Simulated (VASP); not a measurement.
# LuAs (Fm-3m) in VASP: further runs, part 3 of 3

VASP 6.6.1. Earlier steps stand in the parts before.

## 5. Electric field gradients, r2SCAN (22.86 Å³/atom)

This run uses another cell than the first one, of 22.86 Å³/atom.

Contents of POSCAR:

```
LuAs
1.0
    0.0000000000      2.8381907470      2.8381907470
    2.8381907470      0.0000000000      2.8381907470
    2.8381907470      2.8381907470      0.0000000000
Lu As
1 1
Direct
    0.5000000000      0.5000000000      0.5000000000
    0.0000000000      0.0000000000      0.0000000000
```

Contents of INCAR.step1:

```
ALGO     = Normal         # electronic algorithm
EDIFF    = 1E-4           # SCF threshold, eV
ENCUT    = 520            # plane-wave cutoff, eV
GGA      = PE             # functional
ISMEAR   = -1             # smearing method
LASPH    = True           # aspherical terms in the spheres
LCHARG   = False          # write CHGCAR
LREAL    = False          # projectors in reciprocal space
LWAVE    = True           # write WAVECAR
NBANDS   = 22             # bands
NELM     = 60             # most SCF steps
PREC     = Accurate       # precision mode
SIGMA    = 0.05           # smearing width, eV
```

Contents of INCAR.step2:

```
ALGO     = Normal         # electronic algorithm
EDIFF    = 1E-8           # SCF threshold, eV
ENCUT    = 520            # plane-wave cutoff, eV
ISIF     = 2              # what is computed and relaxed
ISMEAR   = -1             # smearing method
ISTART   = 1            
LASPH    = True           # aspherical terms in the spheres
LCHARG   = False          # write CHGCAR
LEFG     = True         
LMIXTAU  = True         
LREAL    = False          # projectors in reciprocal space
LWAVE    = False          # write WAVECAR
METAGGA  = R2SCAN         # meta-GGA
NBANDS   = 22             # bands
NELM     = 60             # most SCF steps
PREC     = Accurate       # precision mode
SIGMA    = 0.05           # smearing width, eV
```

Contents of KPOINTS:

```
k-points
0
Gamma
  11 11 11
```

Potentials or basis: VASP PAW PBE potentials, release 64 (Lu, As).

Launch:

```
$ cat potpaw_PBE.64/Lu/POTCAR potpaw_PBE.64/As/POTCAR > POTCAR
$ cp INCAR.step1 INCAR
$ mpirun -np 1 vasp_std > vasp.out
$ cp INCAR.step2 INCAR
$ mpirun -np 1 vasp_std > vasp.out
```

OUTCAR:

```text
EDIFF = 1E-8
   ENCUT = 520
   ISIF = 2
   ISMEAR = -1
   ISTART = 1
   LASPH = True
   LREAL = False
   METAGGA = R2SCAN
   NELM = 60
   PREC = Accurate

 ion  position               nearest neighbor table
   1  0.500  0.500  0.500-   2 2.84   2 2.84   2 2.84   2 2.84   2 2.84   2 2.84
   2  0.000  0.000  0.000-   1 2.84   1 2.84   1 2.84   1 2.84   1 2.84   1 2.84

  LATTYP: Found a face centered cubic cell.
 ALAT       =     5.6763814940

  Lattice vectors:

 A1 = (   0.0000000000,   2.8381907470,   2.8381907470)
 A2 = (   2.8381907470,   0.0000000000,   2.8381907470)
 A3 = (   2.8381907470,   2.8381907470,   0.0000000000)

Analysis of symmetry for initial positions (statically):
=====================================================================
 Subroutine PRICEL returns:
 Original cell was already a primitive cell.

 Routine SETGRP: Setting up the symmetry group for a
 face centered cubic supercell.

 Subroutine GETGRP returns: Found 48 space group operations
 (whereof 48 operations were pure point group operations)
 out of a pool of 48 trial point group operations.
[... 788 lines left out ...]
     2.838190747  0.000000000  2.838190747     0.176168568 -0.176168568  0.176168568
     2.838190747  2.838190747  0.000000000     0.176168568  0.176168568 -0.176168568

 POSITION                                       TOTAL-FORCE (eV/Angst)
 -----------------------------------------------------------------------------------
      2.83819      2.83819      2.83819        -0.000000      0.000000     -0.000000
      0.00000      0.00000      0.00000         0.000000     -0.000000      0.000000
 -----------------------------------------------------------------------------------
    total drift:                                0.000000     -0.000000      0.000000

  FREE ENERGIE OF THE ION-ELECTRON SYSTEM (eV)
  ---------------------------------------------------
  free  energy   TOTEN  =       -56.1681171992 eV

  energy  without entropy=      -56.1665237361  energy(sigma->0) =      -56.16732047

 Electric field gradients (V/A^2)
---------------------------------------------------------------------
 ion       V_xx      V_yy      V_zz      V_xy      V_xz      V_yz
---------------------------------------------------------------------
   1      -0.000     0.000    -0.000    -0.002    -0.002    -0.002
   2      -0.000     0.000     0.000     0.000     0.000     0.000
---------------------------------------------------------------------

 Electric field gradients after diagonalization (V/A^2)
 (convention: |V_zz| > |V_xx| > |V_yy|)
----------------------------------------------------------------------
 ion       V_xx      V_yy      V_zz     asymmetry (V_yy - V_xx)/ V_zz
----------------------------------------------------------------------
   1       0.002     0.002    -0.005       0.000
   2      -0.000    -0.000     0.000       0.000
----------------------------------------------------------------------

           NMR quadrupolar parameters

 Cq : quadrupolar parameter    Cq=e*Q*V_zz/h
 eta: asymmetry parameters     (V_yy - V_xx)/ V_zz
 Q  : nuclear electric quadrupole moment in mb (millibarn)
----------------------------------------------------------------------
 ion       Cq(MHz)       eta       Q (mb)
----------------------------------------------------------------------
   1      -0.000       0.000       1.000
   2       0.000       0.000       1.000
----------------------------------------------------------------------
```

OUTCAR.step1:

```text
EDIFF = 1E-4
   ENCUT = 520
   GGA = PE
   ISMEAR = -1
   LASPH = True
[... 821 lines left out ...]
      2.83819      2.83819      2.83819         0.000000      0.000000      0.000000
      0.00000      0.00000      0.00000        -0.000000     -0.000000     -0.000000
 -----------------------------------------------------------------------------------
    total drift:                                0.000000     -0.000000      0.000000

  FREE ENERGIE OF THE ION-ELECTRON SYSTEM (eV)
  ---------------------------------------------------
  free  energy   TOTEN  =       -12.0514100123 eV

  energy  without entropy=      -12.0486577796  energy(sigma->0) =      -12.05003390
```

Wall time 13 min (1 thread of Intel Xeon 8259CL, shared host); peak memory 0.22 GiB.

Results:

| Quantity | Value |
| --- | --- |
| Free energy | -56.1681 eV |
| Pressure | 0.5 GPa |
| Band gap on the k mesh | zero (bands 15 and 16 overlap by 0.79 eV) |
| Largest electric field gradient by atom | under 0.05 V/Å² on every atom |

Levels at points of the mesh, in eV from the Fermi level:
```
           k point  band 11  band 12  band 13  band 14  band 15  band 16  band 17  band 18  band 19  band 20
(0.00, 0.00, 0.00)    -5.09    -5.09     0.46     0.46     0.46     1.70     1.70     1.70     2.53     2.53
```

Caveat: the PAW data sets were made with another functional, which shifts forces and pressure a little; spin-orbit coupling is left out, which moves the levels of the heavy elements.

## 6. Summary

| cell | gap on the mesh (eV) | pressure (GPa) |
| --- | --- | --- |
| a = 3.186 Å, angles 60.0°, 2 atoms | none | 221.0 |
| a = 3.385 Å, angles 60.0°, 2 atoms | none | 116.3 |
| a = 3.564 Å, angles 60.0°, 2 atoms | none | 61.5 |
| a = 4.014 Å, angles 60.0°, 2 atoms | none | 0.5 |

Alike in all rows: task electric field gradients; level r2SCAN; potentials or basis VASP PAW PBE potentials, release 64 (Lu, As); no spin polarisation; k mesh 11 × 11 × 11; cutoff (eV) 520; smearing fermi-dirac 0.05 eV.

Caveats: the PAW data sets were made with another functional, which shifts forces and pressure a little; spin-orbit coupling is left out, which moves the levels of the heavy elements; the cell stands under pressure (at least some runs).

Absolute energies hang on the potentials; compare differences alone.
